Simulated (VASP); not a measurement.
# YSe in VASP: a series of runs, part 2 of 2

VASP 6.6.1. Earlier steps stand in the parts before.

## (5) Single point, r2SCAN (strain -0.030 along x and y, +0.000 along z)

The input, POSCAR:

```
YSe
1.0
    0.0000000000      2.7887500000      2.8750000000
    2.7887500000      0.0000000000      2.8750000000
    2.7887500000      2.7887500000      0.0000000000
Y Se
1 1
Direct
    0.0000000000      0.0000000000      0.0000000000
    0.5000000000      0.5000000000      0.5000000000
```

The input, INCAR.step1:

```
  PREC = Accurate
  ENCUT = 520
  ISMEAR = 0
  SIGMA = 0.15
  LREAL = False
  LASPH = True
  NELM = 60
  NBANDS = 16
  GGA = PE
  ALGO = Normal
  EDIFF = 1E-4
  LWAVE = True
  LCHARG = False
```

The input, INCAR.step2:

```
  PREC = Accurate
  ENCUT = 520
  EDIFF = 1E-7
  ISMEAR = 0
  SIGMA = 0.15
  LREAL = False
  LASPH = True
  NELM = 60
  ALGO = Normal
  ISIF = 2
  LWAVE = False
  LCHARG = False
  METAGGA = R2SCAN
  LMIXTAU = True
  NBANDS = 16
  ISTART = 1
```

The input, KPOINTS:

```
Automatic mesh
0
Gamma
  14 14 14
```

Started as:

```sh
cat potpaw_PBE.64/Y_sv/POTCAR potpaw_PBE.64/Se/POTCAR > POTCAR
cp INCAR.step1 INCAR
mpirun -np 1 vasp_std > vasp.out
cp INCAR.step2 INCAR
mpirun -np 1 vasp_std > vasp.out
```

Run time: 6.7 min. Hardware: 1 thread of AMD EPYC 9R45 (Zen 5), shared host; peak memory 0.32 GiB.

Results (log left out):

```yaml
Free_energy: -38.5541 eV
Pressure: 6.7 GPa
Band_gap_on_the_k_mesh: zero (an odd number of electrons rules out a gap without spin polarisation)
```

Stress tensor (GPa, compression positive):
```
9.06 0.00 0.00
0.00 9.06 0.00
0.00 0.00 1.89
```

Levels at points of the mesh, in eV from the Fermi level:
| k point | band 5 | band 6 | band 7 | band 8 | band 9 | band 10 | band 11 | band 12 | band 13 | band 14 |
| --- | --- | --- | --- | --- | --- | --- | --- | --- | --- | --- |
| (0.00, 0.00, 0.00) | -16.24 | -3.55 | -3.46 | -3.46 | -0.45 | -0.16 | -0.16 | 0.44 | 0.68 | 1.62 |
| (0.50, 0.00, 0.00) | -14.97 | -7.54 | -5.50 | -5.50 | 1.93 | 2.50 | 2.59 | 2.71 | 5.77 | 6.11 |
| (0.50, 0.50, 0.00) | -15.60 | -6.17 | -4.31 | -4.31 | -2.37 | 1.75 | 3.19 | 3.50 | 3.50 | 3.90 |
| (0.50, 0.00, 0.50) | -15.57 | -5.99 | -4.45 | -4.43 | -2.36 | 1.82 | 3.14 | 3.36 | 3.60 | 4.01 |

Caveat: the cell differs from its parent crystal (strain -0.030 along x and y, +0.000 along z); the stress differs along the axes, from 2 to 9 GPa; the PAW data sets were made with another functional, which shifts forces and pressure a little; an odd number of electrons without spin polarisation forces a metal; a magnetic or distorted state may lie lower.

## (6) Single point, r2SCAN (strain -0.015 along x and y, -0.030 along z)

The input, POSCAR:

```
YSe
1.0
    0.0000000000      2.8318750000      2.7887500000
    2.8318750000      0.0000000000      2.7887500000
    2.8318750000      2.8318750000      0.0000000000
Y Se
1 1
Direct
    0.0000000000      0.0000000000      0.0000000000
    0.5000000000      0.5000000000      0.5000000000
```

The input, INCAR.step1:

```
SYSTEM = YSe
ALGO = Normal ; EDIFF = 1E-4
ENCUT = 520 ; GGA = PE
ISMEAR = 0 ; LASPH = .True.
LCHARG = .False. ; LREAL = .False.
LWAVE = .True. ; NBANDS = 16
NELM = 60 ; PREC = Accurate
SIGMA = 0.15
```

The input, INCAR.step2:

```
SYSTEM = YSe
ALGO = Normal ; EDIFF = 1E-7
ENCUT = 520 ; ISIF = 2
ISMEAR = 0 ; ISTART = 1
LASPH = .True. ; LCHARG = .True.
LELF = .True. ; LMIXTAU = .True.
LREAL = .False. ; LVHAR = .True.
LWAVE = .False. ; METAGGA = R2SCAN
NBANDS = 16 ; NELM = 60
PREC = Accurate ; SIGMA = 0.15
```

The input, KPOINTS:

```
k-points
0
Gamma
  14 14 14
  0 0 0
```

Potentials or basis: VASP PAW PBE potentials, release 64 (Y_sv, Se).

Started as:

```sh
cat potpaw_PBE.64/Y_sv/POTCAR potpaw_PBE.64/Se/POTCAR > POTCAR
cp INCAR.step1 INCAR
mpirun -np 1 vasp_std > vasp.out
cp INCAR.step2 INCAR
mpirun -np 1 vasp_std > vasp.out
```

OUTCAR:

```text
SYSTEM = YSe
   EDIFF = 1E-7
   ENCUT = 520
   ISIF = 2
   ISMEAR = 0
   ISTART = 1
   LASPH = .True.
   LREAL = .False.
   METAGGA = R2SCAN
   NELM = 60
   PREC = Accurate

 ion  position               nearest neighbor table
   1  0.000  0.000  0.000-   2 2.79   2 2.79   2 2.83   2 2.83   2 2.83   2 2.83
   2  0.500  0.500  0.500-   1 2.79   1 2.79   1 2.83   1 2.83   1 2.83   1 2.83

  LATTYP: Found a body centered tetragonal cell.
 ALAT       =     4.0048760319
 C/A-ratio  =     1.3926773152

  Lattice vectors:

 A1 = (   0.0000000000,  -2.8318750000,  -2.7887500000)
 A2 = (   0.0000000000,   2.8318750000,  -2.7887500000)
 A3 = (   2.8318750000,   0.0000000000,   2.7887500000)

Analysis of symmetry for initial positions (statically):
=====================================================================
 Subroutine PRICEL returns:
 Original cell was already a primitive cell.

 Routine SETGRP: Setting up the symmetry group for a
 body centered tetragonal supercell.

 Subroutine GETGRP returns: Found 16 space group operations
 (whereof 16 operations were pure point group operations)
 out of a pool of 16 trial point group operations.

The static configuration has the point symmetry D_4h.

Analysis of symmetry for dynamics (positions and initial velocities):
=====================================================================
 Subroutine PRICEL returns:
 Original cell was already a primitive cell.

 Routine SETGRP: Setting up the symmetry group for a
 body centered tetragonal supercell.

 Subroutine GETGRP returns: Found 16 space group operations
 (whereof 16 operations were pure point group operations)
 out of a pool of 16 trial point group operations.

The dynamic configuration has the point symmetry D_4h.

 Subroutine INISYM returns: Found 16 space group operations
 (whereof 16 operations are pure point group operations),
 and found     1 'primitive' translations

----------------------------------------------------------------------------------------

                                     Primitive cell

  volume of cell :      44.7289

  direct lattice vectors                    reciprocal lattice vectors
     0.000000000  2.831875000  2.788750000    -0.176561465  0.176561465  0.179291797
     2.831875000  0.000000000  2.788750000     0.176561465 -0.176561465  0.179291797
     2.831875000  2.831875000  0.000000000     0.176561465  0.176561465 -0.179291797

  length of vectors
     3.974499035  3.974499035  4.004876032     0.307397870  0.307397870  0.307397870

  position of ions in fractional coordinates (direct lattice)
     0.000000000  0.000000000  0.000000000
     0.500000000  0.500000000  0.500000000

  ion indices of the primitive-cell ions
   primitive index   ion index
                 1           1
                 2           2

----------------------------------------------------------------------------------------

 KPOINTS: k-points

Automatic generation of k-mesh.
 Grid dimensions read from file:
 generate k-points for:   14   14   14

 Generating k-lattice:

  Cartesian coordinates                     Fractional coordinates (reciprocal lattice)
    -0.012611533  0.012611533  0.012806557     0.071428571  0.000000000  0.000000000
     0.012611533 -0.012611533  0.012806557     0.000000000  0.071428571  0.000000000
     0.012611533  0.012611533 -0.012806557    -0.000000000 -0.000000000  0.071428571

  Length of vectors
     0.021956991  0.021956991  0.021956991

  Shift w.r.t. Gamma in fractional coordinates (k-lattice)
     0.000000000  0.000000000  0.000000000

 Subroutine IBZKPT returns following result:
 ===========================================

 Found    244 irreducible k-points:

 Following reciprocal coordinates:
            Coordinates               Weight
  0.000000  0.000000  0.000000      1.000000
  0.071429  0.000000  0.000000      8.000000
  0.142857 -0.000000  0.000000      8.000000
  0.214286  0.000000  0.000000      8.000000
  0.285714  0.000000  0.000000      8.000000
  0.357143  0.000000  0.000000      8.000000
[... 16 lines left out ...]
  0.214286  0.142857  0.000000      8.000000
  0.285714  0.142857  0.000000      8.000000
 [... further k-points ...]
   k-points           NKPTS =    244   k-points in BZ     NKDIM =    244   number of bands    NBANDS=     16
   number of dos      NEDOS =    301   number of ions     NIONS =      2
   total plane-waves  NPLWV =  27000
   dimension x,y,z NGX =    30 NGY =   30 NGZ =   30
   dimension x,y,z NGXF=    60 NGYF=   60 NGZF=   60
   ions per type =               1   1
   NGX,Y,Z   is equivalent  to a cutoff of  12.55, 12.55, 12.45 a.u.
   NGXF,Y,Z  is equivalent  to a cutoff of  25.10, 25.10, 24.91 a.u.
 SYSTEM =  YSe
   PREC   = accura    normal or accurate (medium, high low for compatibility)
   ISTART =      1    job   : 0-new  1-cont  2-samecut
   ICHARG =      0    charge: 1-file 2-atom 10-const
   ISPIN  =      1    spin polarized calculation?
   LNONCOLLINEAR =      F non collinear calculations
   LSORBIT =      F    spin-orbit coupling
   LASPH  =      T    aspherical Exc in radial PAW
   ENCUT  =  520.0 eV  38.22 Ry    6.18 a.u.   7.39  7.39  7.45*2*pi/ulx,y,z
   NELM   =     60;   NELMIN=  2; NELMDL=  0     # of ELM steps
   EDIFF  = 0.1E-06   stopping-criterion for ELM
   LREAL  =      F    real-space projection
   EDIFFG = 0.1E-05   stopping-criterion for IOM
   NSW    =      0    number of steps for IOM
   IBRION =     -1    ionic relax: 0-MD 1-quasi-New 2-CG
   NFREE  =      0    steps in history (QN), initial steepest desc. (CG)
   ISIF   =      2    stress and relaxation
   ISYM   =      2    0-nonsym 1-usesym 2-fastsym
   POTIM  = 0.5000    time-step for ionic-motion
   TEBEG  =    0.0;   TEEND  =   0.0 temperature during run
   PSTRESS=    0.0 pullay stress
   NELECT =      17.0000    total number of electrons
   NUPDOWN=      -1.0000    fix difference up-down
   EMIN   =  10.00;   EMAX   =-10.00  energy-range for DOS
   EFERMI =   0.00;   METHOD = LEGACY
   ISMEAR =     0;   SIGMA  =   0.15  broadening in eV -4-tet -1-fermi 0-gaus
   EFERMI_NEDOS =   21; number of points for ismear=-14 and -15
   IALGO  =     38    algorithm
   IMIX   =      4    mixing-type and parameters
     AMIX     =   0.40;   BMIX     =  1.00
     AMIX_MAG =   1.60;   BMIX_MAG =  1.00
  volume/ion in A,a.u.               =      22.36       150.92
  Fermi-wavevector in a.u.,A,eV,Ry     =   1.185847  2.240925 19.132954  1.406232
  Thomas-Fermi vector in A             =   2.322032
   LORBIT       =      0    0 simple, 1 ext, 2 COOP (PROOUT), +10 PAW based schemes
   METAGGA = R2SCAN    functional components
   LHFCALC =     F    Hartree Fock is set to
   AEXX    =    0.0000 exact exchange contribution
   IVDW    =     0    specifies the selected vdW correction
   LEPSILON=     F    determine dielectric tensor
   LRPA    =     F    only Hartree local field effects (RPA)
 non-spin polarized calculation
 Gauss-broadening in eV      SIGMA  =   0.15
  energy-cutoff  :      520.00
  volume of cell :       44.73
 maximum number of plane-waves:      1235
 NGX is ok and might be reduce to    30
   NGX = 15   NGY = 15   NGZ = 15

 number of electron      17.0000000 magnetization

 Free energy of the ion-electron system (eV)
  ---------------------------------------------------
  ext. energy  EPLUGINS =         0.00000000
  ---------------------------------------------------
  free energy    TOTEN  =       -38.56966653 eV

  energy without entropy =      -38.55827001  energy(sigma->0) =      -38.56396827

 E-fermi :   6.6492     XC(G=0): -10.9653

 val. band max:        6.6456275304   @ k =   0.2857   0.0000   0.0714
 cond. band min:       6.6572842220   @ k =  -0.3571   0.0714   0.3571
 fundamental gap:      0.0116566916
 Fermi energy:         6.6492402561

 k-point     1 :       0.0000    0.0000    0.0000
  band No.  band energies     occupation
      1     -38.5884      2.00000
      2     -17.9128      2.00000
      3     -17.9085      2.00000
      4     -17.9085      2.00000
      5      -9.5884      2.00000
      6       3.1442      2.00000
[... 8 lines left out ...]
     15      13.2304      0.00000
     16      19.1721      0.00000
[... 419 lines left out ...]
 k-point    24 :       0.2857    0.1429    0.0000
  band No.  band energies     occupation
      1     -38.5746      2.00000
      2     -18.0969      2.00000
      3     -17.9452      2.00000
      4     -17.9364      2.00000
      5      -8.9553      2.00000
      6       0.5031      2.00000
[... 8 lines left out ...]
     15      14.8688      0.00000
     16      15.6449      0.00000

 [... further k-points ...]

------------------------ aborting loop because EDIFF is reached ----------------------------------------

  FORCE on cell =-STRESS in cart. coord.  units (eV):
  Direction    XX          YY          ZZ          XY          YZ          ZX
  --------------------------------------------------------------------------------------
  -------------------------------------------------------------------------------------
  Total        1.4440324      1.4440324      2.5191566      0.0000000      0.0000000      0.0000000
  in kB       51.7249162     51.7249162     90.2356220      0.0000000      0.0000000      0.0000000
  external PRESSURE =      64.5618181 kB  Pullay stress =       0.0000000 kB

 VOLUME and BASIS-vectors are now :
 -----------------------------------------------------------------------------
  energy-cutoff  :      520.00
  volume of cell :       44.73
      direct lattice vectors                 reciprocal lattice vectors
     0.000000000  2.831875000  2.788750000    -0.176561465  0.176561465  0.179291797
     2.831875000  0.000000000  2.788750000     0.176561465 -0.176561465  0.179291797
     2.831875000  2.831875000  0.000000000     0.176561465  0.176561465 -0.179291797

 POSITION                                       TOTAL-FORCE (eV/Angst)
 -----------------------------------------------------------------------------------
      0.00000      0.00000      0.00000        -0.000000      0.000000     -0.000000
      2.83188      2.83188      2.78875         0.000000     -0.000000      0.000000
 -----------------------------------------------------------------------------------
    total drift:                               -0.000000      0.000000      0.000000

  FREE ENERGIE OF THE ION-ELECTRON SYSTEM (eV)
  ---------------------------------------------------
  free  energy   TOTEN  =       -38.5696665318 eV

  energy  without entropy=      -38.5582700097  energy(sigma->0) =      -38.56396827
```

Wall time 7.8 min (1 thread of AMD EPYC 9R45 (Zen 5), shared host); peak memory 0.32 GiB.

Results:

```
Free energy            : -38.5697 eV
Pressure               : 6.5 GPa
Band gap on the k mesh : zero (an odd number of electrons rules out a gap without spin polarisation)
```

Levels at points of the mesh, in eV from the Fermi level:
```csv
k point,band 6,band 7,band 8,band 9,band 10,band 11,band 12,band 13
"(0.00, 0.00, 0.00)",-3.51,-3.51,-3.46,-0.31,-0.31,-0.16,0.57,0.62
"(0.50, 0.00, 0.00)",-7.53,-5.50,-5.50,1.94,2.52,2.58,2.69,5.84
"(0.50, 0.50, 0.00)",-5.99,-4.45,-4.45,-2.36,1.85,3.11,3.49,3.49
"(0.50, 0.00, 0.50)",-6.09,-4.38,-4.37,-2.36,1.79,3.15,3.45,3.55
```

Caveat: the cell differs from its parent crystal (strain -0.015 along x and y, -0.030 along z); the cell stands under pressure; the PAW data sets were made with another functional, which shifts forces and pressure a little; an odd number of electrons without spin polarisation forces a metal; a magnetic or distorted state may lie lower.

## (7) Overview

```tsv
cell	gap on the mesh (eV)	pressure (GPa)
a = 4.127 Å, angles 60.0°, 2 atoms	none	-3.1
a = 4.188 Å, angles 60.0°, 2 atoms	none	-5.9
a = 3.974, b = 3.974, c = 3.944 Å, angles 60.3, 60.3, 59.5°, 2 atoms	none	8.2
a = 4.005, b = 4.005, c = 3.944 Å, angles 60.5, 60.5, 59.0°, 2 atoms	none	6.7
a = 3.974, b = 3.974, c = 4.005 Å, angles 59.7, 59.7, 60.5°, 2 atoms	none	6.5
```

Alike in all rows: task single point; level r2SCAN; potentials or basis VASP PAW PBE potentials, release 64 (Y_sv, Se); no spin polarisation; k mesh 14 × 14 × 14; cutoff (eV) 520; smearing gaussian 0.15 eV.

Caveats: the PAW data sets were made with another functional, which shifts forces and pressure a little; an odd number of electrons without spin polarisation forces a metal; a magnetic or distorted state may lie lower; the cell stands under tension (at least some runs); the cell stands under pressure (at least some runs); the stress differs along the axes, from 2 to 9 GPa (at least some runs).

Total energies depend on the potentials used, so only differences within one code and one set of settings carry meaning.
